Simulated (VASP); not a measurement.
# BaScO2F (P4/mmm) in VASP: notebook, part 2 of 2

VASP 6.6.1.

### 3 Single point, r2SCAN

Input file POSCAR:

```
BaScO2F
1.0
    4.2069470000      0.0000000000      0.0000000000
    0.0000000000      4.2069470000      0.0000000000
    0.0000000000      0.0000000000      4.2114130000
Ba Sc O F
1 1 2 1
Direct
    0.5000000000      0.5000000000      0.5000000000
    0.0000000000      0.0000000000      0.0000000000
    0.5000000000      0.0000000000      0.0000000000
    0.0000000000      0.5000000000      0.0000000000
    0.0000000000      0.0000000000      0.5000000000
```

Input file INCAR.step1:

```
PREC = Accurate
ENCUT = 520
ISMEAR = 0
SIGMA = 0.01
LREAL = F
LASPH = T
NELM = 100
NBANDS = 28
GGA = PE
ALGO = Normal
EDIFF = 1E-4
LWAVE = T
LCHARG = F
```

Input file INCAR.step2:

```
PREC = Accurate
ENCUT = 520
EDIFF = 1E-6
ISMEAR = 0
SIGMA = 0.01
LREAL = F
LASPH = T
NELM = 100
ALGO = Normal
ISIF = 2
LWAVE = F
LCHARG = T
METAGGA = R2SCAN
LMIXTAU = T
LELF = T
LVHAR = T
NBANDS = 28
ISTART = 1
```

Input file KPOINTS:

```
Automatic mesh
0
Gamma
  6 6 6
```

Potentials or basis: VASP PAW PBE potentials, release 64 (Ba_sv, Sc_sv, O, F).

Started as:

```
> cat potpaw_PBE.64/Ba_sv/POTCAR potpaw_PBE.64/Sc_sv/POTCAR potpaw_PBE.64/O/POTCAR potpaw_PBE.64/F/POTCAR > POTCAR
> cp INCAR.step1 INCAR
> mpirun -np 1 vasp_std > vasp.out
> cp INCAR.step2 INCAR
> mpirun -np 1 vasp_std > vasp.out
```

OUTCAR:

```text
PREC = Accurate
   ENCUT = 520
   EDIFF = 1E-6
   ISMEAR = 0
   LREAL = F
   LASPH = T
   NELM = 100
   ISIF = 2
   METAGGA = R2SCAN
   ISTART = 1

 ion  position               nearest neighbor table
   1  0.500  0.500  0.500-   5 2.97   5 2.97   5 2.97   5 2.97   4 2.98   3 2.98   4 2.98   3 2.98
                             4 2.98   3 2.98   4 2.98   3 2.98   2 3.64   2 3.64   2 3.64   2 3.64
   2  0.000  0.000  0.000-   3 2.10   4 2.10   4 2.10   3 2.10   5 2.11   5 2.11   1 3.64   1 3.64
                             1 3.64   1 3.64   1 3.64   1 3.64   1 3.64   1 3.64
   3  0.500  0.000  0.000-   2 2.10   2 2.10   1 2.98   1 2.98   1 2.98   1 2.98
   4  0.000  0.500  0.000-   2 2.10   2 2.10   1 2.98   1 2.98   1 2.98   1 2.98
   5  0.000  0.000  0.500-   2 2.11   2 2.11   1 2.97   1 2.97   1 2.97   1 2.97

  LATTYP: Found a simple tetragonal cell.
 ALAT       =     4.2069470000
 C/A-ratio  =     1.0010615774

  Lattice vectors:

 A1 = (   4.2069470000,   0.0000000000,   0.0000000000)
 A2 = (   0.0000000000,   4.2069470000,   0.0000000000)
 A3 = (   0.0000000000,   0.0000000000,   4.2114130000)

Analysis of symmetry for initial positions (statically):
[... 181 lines left out ...]

 val. band max:        2.6260728067   @ k =   0.5000   0.5000   0.5000
 cond. band min:       6.1296953302   @ k =   0.0000   0.0000   0.0000
 fundamental gap:      3.5036225235
 Fermi energy:         2.7434979875

 k-point     1 :       0.0000    0.0000    0.0000
  band No.  band energies     occupation
      1     -47.3409      2.00000
      2     -25.2987      2.00000
      3     -24.9371      2.00000
      4     -24.9371      2.00000
      5     -24.5060      2.00000
      6     -22.9787      2.00000
[... 733 lines left out ...]
     27      10.3232      0.00000
     28      10.9291      0.00000

 [... further k-points ...]

------------------------ aborting loop because EDIFF is reached ----------------------------------------

  FORCE on cell =-STRESS in cart. coord.  units (eV):
  Direction    XX          YY          ZZ          XY          YZ          ZX
  --------------------------------------------------------------------------------------
  -------------------------------------------------------------------------------------
  Total       -1.1742458     -1.1742458     -1.1090586      0.0000000     -0.0000000      0.0000000
  in kB      -25.2410654    -25.2410654    -23.8398307      0.0000000     -0.0000000      0.0000000
  external PRESSURE =     -24.7739872 kB  Pullay stress =       0.0000000 kB

 VOLUME and BASIS-vectors are now :
 -----------------------------------------------------------------------------
  energy-cutoff  :      520.00
  volume of cell :       74.54
      direct lattice vectors                 reciprocal lattice vectors
     4.206947000  0.000000000  0.000000000     0.237702068  0.000000000  0.000000000
     0.000000000  4.206947000  0.000000000     0.000000000  0.237702068  0.000000000
     0.000000000  0.000000000  4.211413000     0.000000000  0.000000000  0.237449996

 POSITION                                       TOTAL-FORCE (eV/Angst)
 -----------------------------------------------------------------------------------
      2.10347      2.10347      2.10571         0.000000      0.000000      0.000000
      0.00000      0.00000      0.00000         0.000000      0.000000      0.000000
      2.10347      0.00000      0.00000         0.000000      0.000000      0.000000
      0.00000      2.10347      0.00000         0.000000      0.000000      0.000000
      0.00000      0.00000      2.10571         0.000000      0.000000      0.000000
 -----------------------------------------------------------------------------------
    total drift:                                0.000000      0.000000     -0.000000

  FREE ENERGIE OF THE ION-ELECTRON SYSTEM (eV)
  ---------------------------------------------------
  free  energy   TOTEN  =       -71.3095457525 eV

  energy  without entropy=      -71.3095457525  energy(sigma->0) =      -71.30954575
```

OUTCAR.step1:

```text
PREC = Accurate
   ENCUT = 520
   ISMEAR = 0
   LREAL = F
[... 980 lines left out ...]
      0.00000      0.00000      0.00000         0.000000      0.000000      0.000000
      2.10347      0.00000      0.00000         0.000000      0.000000      0.000000
      0.00000      2.10347      0.00000         0.000000      0.000000      0.000000
      0.00000      0.00000      2.10571         0.000000      0.000000      0.000000
 -----------------------------------------------------------------------------------
    total drift:                                0.000000      0.000000     -0.000000

  FREE ENERGIE OF THE ION-ELECTRON SYSTEM (eV)
  ---------------------------------------------------
  free  energy   TOTEN  =       -36.7481029326 eV

  energy  without entropy=      -36.7481029326  energy(sigma->0) =      -36.74810293
```

OSZICAR.step1:

```text
N       E                     dE             d eps       ncg     rms          rms(c)
DAV:   1     0.473650031672E+03    0.47365E+03   -0.19369E+04  2280   0.146E+03
DAV:   2     0.952705306367E+01   -0.46412E+03   -0.44786E+03  2580   0.439E+02
DAV:   3    -0.422077894488E+02   -0.51735E+02   -0.49854E+02  3224   0.147E+02
DAV:   4    -0.441735990888E+02   -0.19658E+01   -0.19589E+01  3456   0.291E+01
DAV:   5    -0.442181855970E+02   -0.44587E-01   -0.44510E-01  3140   0.332E+00    0.180E+01
DAV:   6    -0.369729570510E+02    0.72452E+01   -0.41019E+01  3624   0.465E+01    0.834E+00
DAV:   7    -0.368310694136E+02    0.14189E+00   -0.26437E+00  3340   0.935E+00    0.468E+00
DAV:   8    -0.367556734376E+02    0.75396E-01   -0.57052E-01  3528   0.684E+00    0.739E-01
DAV:   9    -0.367481429160E+02    0.75305E-02   -0.32543E-02  3336   0.135E+00    0.365E-01
DAV:  10    -0.367477641777E+02    0.37874E-03   -0.14370E-02  3468   0.115E+00    0.741E-02
DAV:  11    -0.367480363173E+02   -0.27214E-03   -0.69471E-04  2824   0.205E-01    0.406E-02
DAV:  12    -0.367481029326E+02   -0.66615E-04   -0.12375E-04  2236   0.887E-02
   1 F= -.36748103E+02 E0= -.36748103E+02  d E =-.378382E-59
```

Wall time 5.3 min (1 thread of Intel Xeon 8259CL, shared host); peak memory 0.25 GiB.

Results:

* Free energy: -71.3095 eV
* Pressure: -2.5 GPa
* Band gap on the k mesh: 3.50 eV (least direct gap 3.90 eV)

Stress tensor (GPa, compression positive):
```
-2.52  0.00  0.00
 0.00 -2.52  0.00
 0.00  0.00 -2.38
```

Caveat: the PAW data sets were made with another functional, which shifts forces and pressure a little; spin-orbit coupling is left out, which moves the levels of the heavy elements.
